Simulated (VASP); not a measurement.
# Lu3TlC (Pm-3m) in VASP: further runs

Runs on Lu3TlC. Level: LDA. Tasks: single point.

Everything below comes from runs of VASP 6.6.1. Logs are shortened: lines on timing, memory, paths and dates and some standing lists are left out, and cuts for length are marked.

### 1 Starting point

The structure is cubic, space group Pm-3m (No. 221). Conventional cell: a = 4.746 Å, b = 4.746 Å, c = 4.746 Å, α = 90.00°, β = 90.00°, γ = 90.00°. Around Lu (site symmetry 4/mmm) lie 2 C at 2.37 Å. Around Tl (site symmetry m-3m) lie 12 Lu at 3.36 Å. C (site symmetry m-3m) has 6 Lu at 2.37 Å as nearest neighbours.

The cell comes from a database or a generator and needn't be the stable form of this composition.

### 2 Single point, LDA

The input, INCAR:

```
PREC = Accurate
ENCUT = 520
EDIFF = 1E-7
ISMEAR = 1
SIGMA = 0.1
LREAL = F
LASPH = T
NELM = 100
ALGO = Normal
ISIF = 2
LWAVE = F
LCHARG = T
GGA = CA
LELF = T
LVHAR = T
NBANDS = 54
```

The input, KPOINTS:

```
Automatic mesh
0
Gamma
  2 2 2
```

The input, POSCAR:

```
Lu3TlC
1.0
    4.7460730000      0.0000000000      0.0000000000
    0.0000000000      4.7460730000      0.0000000000
    0.0000000000      0.0000000000      4.7460730000
Lu Tl C
3 1 1
Direct
    0.5000000000      0.0000000000      0.5000000000
    0.0000000000      0.5000000000      0.5000000000
    0.5000000000      0.5000000000      0.0000000000
    0.0000000000      0.0000000000      0.0000000000
    0.5000000000      0.5000000000      0.5000000000
```

Potentials or basis: VASP PAW PBE potentials, release 64 (Lu, Tl_d, C).

The run is started by

```bash
$ cat potpaw_PBE.64/Lu/POTCAR potpaw_PBE.64/Tl_d/POTCAR potpaw_PBE.64/C/POTCAR > POTCAR
$ mpirun -np 1 vasp_std > vasp.out
```

OUTCAR:

```text
PREC = Accurate
   ENCUT = 520
   EDIFF = 1E-7
   ISMEAR = 1
   LREAL = F
   LASPH = T
   NELM = 100
   ISIF = 2
   GGA = CA

 ion  position               nearest neighbor table
   1  0.500  0.000  0.500-   5 2.37   5 2.37   4 3.36   2 3.36   3 3.36   4 3.36   2 3.36   3 3.36
                             3 3.36   3 3.36   2 3.36   4 3.36   4 3.36   2 3.36
   2  0.000  0.500  0.500-   5 2.37   5 2.37   4 3.36   1 3.36   3 3.36   4 3.36   1 3.36   4 3.36
                             4 3.36   1 3.36   3 3.36   3 3.36   3 3.36   1 3.36
   3  0.500  0.500  0.000-   5 2.37   5 2.37   4 3.36   1 3.36   1 3.36   2 3.36   2 3.36   1 3.36
                             4 3.36   1 3.36   2 3.36   4 3.36   2 3.36   4 3.36
   4  0.000  0.000  0.000-   1 3.36   2 3.36   3 3.36   1 3.36   2 3.36   2 3.36   3 3.36   2 3.36
                             1 3.36   3 3.36   1 3.36   3 3.36
   5  0.500  0.500  0.500-   1 2.37   2 2.37   3 2.37   3 2.37   1 2.37   2 2.37

  LATTYP: Found a simple cubic cell.
 ALAT       =     4.7460730000

  Lattice vectors:

 A1 = (   4.7460730000,   0.0000000000,   0.0000000000)
 A2 = (   0.0000000000,   4.7460730000,   0.0000000000)
 A3 = (   0.0000000000,   0.0000000000,   4.7460730000)

Analysis of symmetry for initial positions (statically):
=====================================================================
 Subroutine PRICEL returns:
 Original cell was already a primitive cell.

 Routine SETGRP: Setting up the symmetry group for a
 simple cubic supercell.

 Subroutine GETGRP returns: Found 48 space group operations
 (whereof 48 operations were pure point group operations)
 out of a pool of 48 trial point group operations.

The static configuration has the point symmetry O_h .

Analysis of symmetry for dynamics (positions and initial velocities):
=====================================================================
 Subroutine PRICEL returns:
 Original cell was already a primitive cell.

 Routine SETGRP: Setting up the symmetry group for a
 simple cubic supercell.

 Subroutine GETGRP returns: Found 48 space group operations
 (whereof 48 operations were pure point group operations)
 out of a pool of 48 trial point group operations.

The dynamic configuration has the point symmetry O_h .

 Subroutine INISYM returns: Found 48 space group operations
 (whereof 48 operations are pure point group operations),
 and found     1 'primitive' translations

----------------------------------------------------------------------------------------

                                     Primitive cell

  volume of cell :     106.9063

  direct lattice vectors                    reciprocal lattice vectors
     4.746073000  0.000000000  0.000000000     0.210700510  0.000000000  0.000000000
     0.000000000  4.746073000  0.000000000     0.000000000  0.210700510  0.000000000
     0.000000000  0.000000000  4.746073000     0.000000000  0.000000000  0.210700510

  length of vectors
     4.746073000  4.746073000  4.746073000     0.210700510  0.210700510  0.210700510

  position of ions in fractional coordinates (direct lattice)
     0.500000000  0.000000000  0.500000000
     0.000000000  0.500000000  0.500000000
     0.500000000  0.500000000  0.000000000
     0.000000000  0.000000000  0.000000000
     0.500000000  0.500000000  0.500000000

  ion indices of the primitive-cell ions
   primitive index   ion index
                 1           1
                 2           2
                 3           3
                 4           4
                 5           5

----------------------------------------------------------------------------------------

 KPOINTS: Automatic mesh

Automatic generation of k-mesh.
 Grid dimensions read from file:
 generate k-points for:    2    2    2

 Generating k-lattice:

  Cartesian coordinates                     Fractional coordinates (reciprocal lattice)
     0.105350255  0.000000000  0.000000000     0.500000000  0.000000000  0.000000000
     0.000000000  0.105350255  0.000000000     0.000000000  0.500000000  0.000000000
     0.000000000  0.000000000  0.105350255     0.000000000  0.000000000  0.500000000

  Length of vectors
     0.105350255  0.105350255  0.105350255

  Shift w.r.t. Gamma in fractional coordinates (k-lattice)
     0.000000000  0.000000000  0.000000000

 Subroutine IBZKPT returns following result:
 ===========================================

 Found      4 irreducible k-points:

 Following reciprocal coordinates:
            Coordinates               Weight
  0.000000  0.000000  0.000000      1.000000
  0.500000  0.000000  0.000000      3.000000
  0.500000  0.500000  0.000000      3.000000
  0.500000  0.500000  0.500000      1.000000
   k-points           NKPTS =      4   k-points in BZ     NKDIM =      4   number of bands    NBANDS=     54
   number of dos      NEDOS =    301   number of ions     NIONS =      5
   total plane-waves  NPLWV =  46656
   dimension x,y,z NGX =    36 NGY =   36 NGZ =   36
   dimension x,y,z NGXF=    72 NGYF=   72 NGZF=   72
   ions per type =               3   1   1
   NGX,Y,Z   is equivalent  to a cutoff of  12.61, 12.61, 12.61 a.u.
   NGXF,Y,Z  is equivalent  to a cutoff of  25.22, 25.22, 25.22 a.u.
 SYSTEM =  unknown system
   PREC   = accura    normal or accurate (medium, high low for compatibility)
   ISTART =      0    job   : 0-new  1-cont  2-samecut
   ICHARG =      2    charge: 1-file 2-atom 10-const
   ISPIN  =      1    spin polarized calculation?
   LNONCOLLINEAR =      F non collinear calculations
   LSORBIT =      F    spin-orbit coupling
   LASPH  =      T    aspherical Exc in radial PAW
   ENCUT  =  520.0 eV  38.22 Ry    6.18 a.u.   8.82  8.82  8.82*2*pi/ulx,y,z
   NELM   =    100;   NELMIN=  2; NELMDL= -5     # of ELM steps
   EDIFF  = 0.1E-06   stopping-criterion for ELM
   LREAL  =      F    real-space projection
   EDIFFG = 0.1E-05   stopping-criterion for IOM
   NSW    =      0    number of steps for IOM
   IBRION =     -1    ionic relax: 0-MD 1-quasi-New 2-CG
   NFREE  =      0    steps in history (QN), initial steepest desc. (CG)
   ISIF   =      2    stress and relaxation
   ISYM   =      2    0-nonsym 1-usesym 2-fastsym
   POTIM  = 0.5000    time-step for ionic-motion
   TEBEG  =    0.0;   TEEND  =   0.0 temperature during run
   PSTRESS=    0.0 pullay stress
   NELECT =      92.0000    total number of electrons
   NUPDOWN=      -1.0000    fix difference up-down
   EMIN   =  10.00;   EMAX   =-10.00  energy-range for DOS
   EFERMI =   0.00;   METHOD = LEGACY
   ISMEAR =     1;   SIGMA  =   0.10  broadening in eV -4-tet -1-fermi 0-gaus
   EFERMI_NEDOS =   21; number of points for ismear=-14 and -15
   IALGO  =     38    algorithm
   IMIX   =      4    mixing-type and parameters
     AMIX     =   0.40;   BMIX     =  1.00
     AMIX_MAG =   1.60;   BMIX_MAG =  1.00
  volume/ion in A,a.u.               =      21.38       144.29
  Fermi-wavevector in a.u.,A,eV,Ry     =   1.557171  2.942627 32.991163  2.424782
  Thomas-Fermi vector in A             =   2.660860
   LORBIT       =      0    0 simple, 1 ext, 2 COOP (PROOUT), +10 PAW based schemes
   GGA     = CA    functional components
   LHFCALC =     F    Hartree Fock is set to
   AEXX    =    0.0000 exact exchange contribution
   IVDW    =     0    specifies the selected vdW correction
   LEPSILON=     F    determine dielectric tensor
   LRPA    =     F    only Hartree local field effects (RPA)
 non-spin polarized calculation
 Methfessel and Paxton  Order N= 1 SIGMA  =   0.10
  energy-cutoff  :      520.00
  volume of cell :      106.91
 maximum number of plane-waves:      2897
 NGX is ok and might be reduce to    36
   NGX = 17   NGY = 17   NGZ = 17

 number of electron      91.9999947 magnetization

 Free energy of the ion-electron system (eV)
  ---------------------------------------------------
  ext. energy  EPLUGINS =         0.00000000
  ---------------------------------------------------
  free energy    TOTEN  =       -30.70186811 eV

  energy without entropy =      -30.69253544  energy(sigma->0) =      -30.69875722

 E-fermi :   3.7298     XC(G=0): -11.6457

 val. band max:        3.1683546745   @ k =   0.0000   0.0000   0.0000
 cond. band min:       3.7499025067   @ k =   0.0000   0.0000   0.0000
 fundamental gap:      0.5815478323
 Fermi energy:         3.7297630002

 k-point     1 :       0.0000    0.0000    0.0000
  band No.  band energies     occupation
      1     -51.7691      2.00000
      2     -51.7217      2.00000
      3     -51.7217      2.00000
      4     -22.9002      2.00000
      5     -22.9002      2.00000
      6     -22.9002      2.00000
[... 46 lines left out ...]
     53       7.7000      0.00000
     54       7.7000      0.00000

 k-point     2 :       0.5000    0.0000    0.0000
  band No.  band energies     occupation
      1     -51.7533      2.00000
      2     -51.7375      2.00000
      3     -51.7216      2.00000
      4     -22.8115      2.00000
      5     -22.8115      2.00000
      6     -22.7633      2.00000
[... 46 lines left out ...]
     53       7.2308      0.00000
     54       7.2308      0.00000

 k-point     3 :       0.5000    0.5000    0.0000
  band No.  band energies     occupation
      1     -51.7374      2.00000
      2     -51.7374      2.00000
      3     -51.7374      2.00000
      4     -22.9141      2.00000
      5     -22.8058      2.00000
      6     -22.7184      2.00000
[... 46 lines left out ...]
     53       7.6251      0.00000
     54       8.4607      0.00000

 k-point     4 :       0.5000    0.5000    0.5000
  band No.  band energies     occupation
      1     -51.7373      2.00000
      2     -51.7373      2.00000
      3     -51.7373      2.00000
      4     -23.0375      2.00000
      5     -22.9105      2.00000
      6     -22.9105      2.00000
[... 46 lines left out ...]
     53       8.0226      0.00000
     54       8.4352      0.00000

------------------------ aborting loop because EDIFF is reached ----------------------------------------

  FORCE on cell =-STRESS in cart. coord.  units (eV):
  Direction    XX          YY          ZZ          XY          YZ          ZX
  --------------------------------------------------------------------------------------
  -------------------------------------------------------------------------------------
  Total       -2.4841056     -2.4841056     -2.4841056     -0.0000000     -0.0000000      0.0000000
  in kB      -37.2286596    -37.2286596    -37.2286596     -0.0000000     -0.0000000      0.0000000
  external PRESSURE =     -37.2286596 kB  Pullay stress =       0.0000000 kB

 VOLUME and BASIS-vectors are now :
 -----------------------------------------------------------------------------
  energy-cutoff  :      520.00
  volume of cell :      106.91
      direct lattice vectors                 reciprocal lattice vectors
     4.746073000  0.000000000  0.000000000     0.210700510  0.000000000  0.000000000
     0.000000000  4.746073000  0.000000000     0.000000000  0.210700510  0.000000000
     0.000000000  0.000000000  4.746073000     0.000000000  0.000000000  0.210700510

 POSITION                                       TOTAL-FORCE (eV/Angst)
 -----------------------------------------------------------------------------------
      2.37304      0.00000      2.37304         0.000000      0.000000      0.000000
      0.00000      2.37304      2.37304         0.000000      0.000000      0.000000
      2.37304      2.37304      0.00000         0.000000      0.000000      0.000000
      0.00000      0.00000      0.00000         0.000000      0.000000      0.000000
      2.37304      2.37304      2.37304         0.000000      0.000000      0.000000
 -----------------------------------------------------------------------------------
    total drift:                                0.000000      0.000000      0.000000

  FREE ENERGIE OF THE ION-ELECTRON SYSTEM (eV)
  ---------------------------------------------------
  free  energy   TOTEN  =       -30.7018681125 eV

  energy  without entropy=      -30.6925354387  energy(sigma->0) =      -30.69875722
```

Wall time 32 s (1 thread of AMD EPYC 7R13 (Zen 3), shared host); peak memory 0.16 GiB.

What came out:

* Free energy: -30.7019 eV
* Pressure: -3.7 GPa
* Band gap on the k mesh: none (metal or under the smearing width)

Levels at points of the mesh, in eV from the Fermi level:
| k point | band 44 | band 45 | band 46 | band 47 | band 48 | band 49 |
| --- | --- | --- | --- | --- | --- | --- |
| (0.00, 0.00, 0.00) | -0.56 | -0.56 | 0.02 | 0.02 | 0.02 | 2.13 |
| (0.50, 0.00, 0.00) | -1.09 | -0.58 | -0.58 | 0.35 | 1.05 | 2.04 |
| (0.50, 0.50, 0.00) | -1.39 | -1.39 | -0.76 | 1.69 | 1.89 | 1.89 |
| (0.50, 0.50, 0.50) | -0.72 | -0.72 | -0.72 | 1.53 | 1.53 | 1.53 |

Caveat: the k mesh is coarse (spacing up to 0.66 Å⁻¹), so the values aren't converged; the PAW data sets were made with another functional, which shifts forces and pressure a little. Spin-orbit coupling is left out, which matters for the levels of Lu, Tl.

### 3 Single point, LDA

The input, INCAR:

```
ALGO = Fast
EDIFF = 1E-7
ENCUT = 520
GGA = CA
ISIF = 2
ISMEAR = 1
LASPH = True
LCHARG = False
LREAL = False
LWAVE = False
NBANDS = 54
NELM = 100
PREC = Accurate
SIGMA = 0.1
```

The input, KPOINTS:

```
k-points
0
Gamma
  4 4 4
```

POSCAR is that of step 2.

Potentials or basis: VASP PAW PBE potentials, release 64 (Lu, Tl_d, C).

The run is started by

```bash
$ cat potpaw_PBE.64/Lu/POTCAR potpaw_PBE.64/Tl_d/POTCAR potpaw_PBE.64/C/POTCAR > POTCAR
$ mpirun -np 1 vasp_std > vasp.out
```

OUTCAR:

```text
EDIFF = 1E-7
   ENCUT = 520
   GGA = CA
   ISIF = 2
   ISMEAR = 1
   LASPH = True
   LREAL = False
   NELM = 100
   PREC = Accurate

 ion  position               nearest neighbor table
   1  0.500  0.000  0.500-   5 2.37   5 2.37   4 3.36   2 3.36   3 3.36   4 3.36   2 3.36   3 3.36
                             3 3.36   3 3.36   2 3.36   4 3.36   4 3.36   2 3.36
   2  0.000  0.500  0.500-   5 2.37   5 2.37   4 3.36   1 3.36   3 3.36   4 3.36   1 3.36   4 3.36
                             4 3.36   1 3.36   3 3.36   3 3.36   3 3.36   1 3.36
   3  0.500  0.500  0.000-   5 2.37   5 2.37   4 3.36   1 3.36   1 3.36   2 3.36   2 3.36   1 3.36
                             4 3.36   1 3.36   2 3.36   4 3.36   2 3.36   4 3.36
[... 763 lines left out ...]
  -------------------------------------------------------------------------------------
  Total       -3.5619168     -3.5619168     -3.5619168     -0.0000000     -0.0000000      0.0000000
  in kB      -53.3815415    -53.3815415    -53.3815415     -0.0000000     -0.0000000      0.0000000
  external PRESSURE =     -53.3815415 kB  Pullay stress =       0.0000000 kB

 VOLUME and BASIS-vectors are now :
 -----------------------------------------------------------------------------
  energy-cutoff  :      520.00
  volume of cell :      106.91
      direct lattice vectors                 reciprocal lattice vectors
     4.746073000  0.000000000  0.000000000     0.210700510  0.000000000  0.000000000
     0.000000000  4.746073000  0.000000000     0.000000000  0.210700510  0.000000000
     0.000000000  0.000000000  4.746073000     0.000000000  0.000000000  0.210700510

 POSITION                                       TOTAL-FORCE (eV/Angst)
 -----------------------------------------------------------------------------------
      2.37304      0.00000      2.37304         0.000000      0.000000      0.000000
      0.00000      2.37304      2.37304         0.000000      0.000000      0.000000
      2.37304      2.37304      0.00000         0.000000      0.000000      0.000000
      0.00000      0.00000      0.00000         0.000000      0.000000      0.000000
      2.37304      2.37304      2.37304         0.000000      0.000000      0.000000
 -----------------------------------------------------------------------------------
    total drift:                                0.000000      0.000000      0.000000

  FREE ENERGIE OF THE ION-ELECTRON SYSTEM (eV)
  ---------------------------------------------------
  free  energy   TOTEN  =       -31.4542823228 eV

  energy  without entropy=      -31.4534791636  energy(sigma->0) =      -31.45401460
```

Run time: 5.2 min. Hardware: 1 thread of AMD EPYC 7R13 (Zen 3), shared host; peak memory 0.19 GiB.

Results:

```yaml
Free_energy: -31.4543 eV
Pressure: -5.3 GPa
Band_gap_on_the_k_mesh: none (metal or under the smearing width)
```

Caveat: the PAW data sets were made with another functional, which shifts forces and pressure a little.
